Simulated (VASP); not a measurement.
# Settings for TaN: mode Grüneisen parameters at the zone centre

TaN, Fm-3m (no. 225), 2 atoms in the cell. PBE, mode Grueneisen parameters; PAW potentials Ta_pv, N (PBE set). VASP 6.6.1.

Wanted: mode Grüneisen parameters within 0.05.

Geometry: relaxed with this functional.

The series start from Volume step (share): 0.01; Plane-wave cutoff (eV): 520; k mesh: 12x12x12; Smearing width (eV): 0.2; SCF threshold (eV): 1e-7; Precision mode: Accurate. Each series keeps the choices made before it, and each single choice may use up half of a tolerance. Times cover all steps of a run.

## Volume step (share)

| Volume step (share) | Mode Grüneisen parameters, largest deviation | Time (s) |
|---|---|---|
| 0.01 | 0.000 | 59 |
| 0.003 | 0.001 | 60 |
| 0.03 | 0.017 | 59 |
| 0.06 | 0.077 | 57 |

Chosen: 0.01; no other choice that stays within half of the tolerance saves 30 % of the time.

## Plane-wave cutoff (eV)

| Plane-wave cutoff (eV) | Mode Grüneisen parameters, largest deviation | Time (s) |
|---|---|---|
| 400 | 0.020 | 49 |
| 460 | 0.010 | 56 |
| 520 | 0.009 | 59 |
| 600 | 0.001 | 117 |
| 720 (reference) | 0.000 | 115 |

Chosen: 400, the loosest value from which every tighter one stays within half of the tolerance.

## k mesh

| k mesh | Mode Grüneisen parameters, largest deviation | Time (s) |
|---|---|---|
| 6x6x6 | 0.494 | 19 |
| 8x8x8 | 0.359 | 26 |
| 10x10x10 | 0.026 | 33 |
| 12x12x12 | 0.103 | 49 |
| 16x16x16 (reference) | 0.000 | 86 |

Chosen: 16x16x16; the next looser run is off by more than half of the tolerance, so convergence isn't shown beyond this value.

## Smearing width (eV)

| Smearing width (eV) | Mode Grüneisen parameters, largest deviation | Time (s) |
|---|---|---|
| 0.2 | 0.000 | 86 |
| 0.1 | 0.041 | 88 |
| 0.05 | 0.065 | 87 |
| 0.3 | 0.006 | 102 |

Chosen: 0.2.

## SCF threshold (eV)

| SCF threshold (eV) | Mode Grüneisen parameters, largest deviation | Time (s) |
|---|---|---|
| 0.0001 | 0.078 | 67 |
| 1e-5 | 0.083 | 67 |
| 1e-6 | 0.003 | 86 |
| 1e-7 | 0.007 | 86 |
| 1e-8 (reference) | 0.000 | 100 |

Chosen: 1e-6.

## Precision mode

| Precision mode | Mode Grüneisen parameters, largest deviation | Time (s) |
|---|---|---|
| Accurate | 0.000 | 86 |
| Normal | 0.006 | 48 |
| Single | 0.050 | 79 |

Chosen: Normal, the fastest of those that stay within half of the tolerance.

## All choices together

| Input | Mode Grüneisen parameters, largest deviation | Time (s) |
|---|---|---|
| program defaults, k mesh 6x6x6 (naive) | 0.512 | 7.2 |
| chosen settings | 0.006 | 48 |
| reference settings throughout | 0.000 | 260 |

The chosen settings stay within the tolerance of the reference run, but the reference itself isn't shown to be converged in: k mesh.

Values of the reference run: Mode Grüneisen parameters: 3.433, 3.433, 3.433.

## The input

INCAR:
```
  PREC = Normal
  ENCUT = 400
  EDIFF = 1E-6
  ISMEAR = 1
  SIGMA = 0.2
  LREAL = F
  LASPH = T
  ALGO = Normal
  NELM = 120
  LWAVE = F
  LCHARG = F
  GGA = PE
  KPAR = 2
  IBRION = 6
  NFREE = 2
  POTIM = 0.015
  NSW = 1
  ISIF = 2
```

KPOINTS:
```
Automatic mesh
0
Gamma
  16 16 16
  0 0 0
```

POSCAR.step1:
```
NTa
 1.0000000000000000
     0.0000000000000000    2.2027908991155511    2.2027908991155511
     2.2027908991155511    0.0000000000000000    2.2027908991155511
     2.2027908991155511    2.2027908991155511    0.0000000000000000
 Ta  N
   1   1
Direct
  0.5000000000000000  0.5000000000000000  0.5000000000000000
  0.0000000000000000  0.0000000000000000 -0.0000000000000000
```

POSCAR.step2:
```
NTa
 1.0000000000000000
     0.0000000000000000    2.2101828702845845    2.2101828702845845
     2.2101828702845845    0.0000000000000000    2.2101828702845845
     2.2101828702845845    2.2101828702845845    0.0000000000000000
 Ta  N
   1   1
Direct
  0.5000000000000001  0.5000000000000001  0.5000000000000001
  0.0000000000000000  0.0000000000000000 -0.0000000000000000
```

POSCAR.step3:
```
NTa
 1.0000000000000000
     0.0000000000000000    2.2175257244595383    2.2175257244595383
     2.2175257244595383    0.0000000000000000    2.2175257244595383
     2.2175257244595383    2.2175257244595383    0.0000000000000000
 Ta  N
   1   1
Direct
  0.5000000000000001  0.5000000000000001  0.4999999999999999
  0.0000000000000000  0.0000000000000000 -0.0000000000000000
```

Commands (each step's output is kept before the next begins):
```
cat potpaw_PBE.64/Ta_pv/POTCAR potpaw_PBE.64/N/POTCAR > POTCAR
cp POSCAR.step1 POSCAR
mpirun -np 2 vasp_std > vasp.out
rm WAVECAR CHG
cp POSCAR.step2 POSCAR
mpirun -np 2 vasp_std > vasp.out
rm WAVECAR CHG
cp POSCAR.step3 POSCAR
mpirun -np 2 vasp_std > vasp.out
```

Limits: smearing widths are judged against 0.2 eV, not against zero width; the cell was relaxed beforehand at a higher cutoff and on a dense mesh; whether these settings would do for relaxing it wasn't tried.

The chosen input took VASP 6.6.1 48 s on 2 cores (Intel Xeon 6975P-C (Granite Rapids)), a shared host.
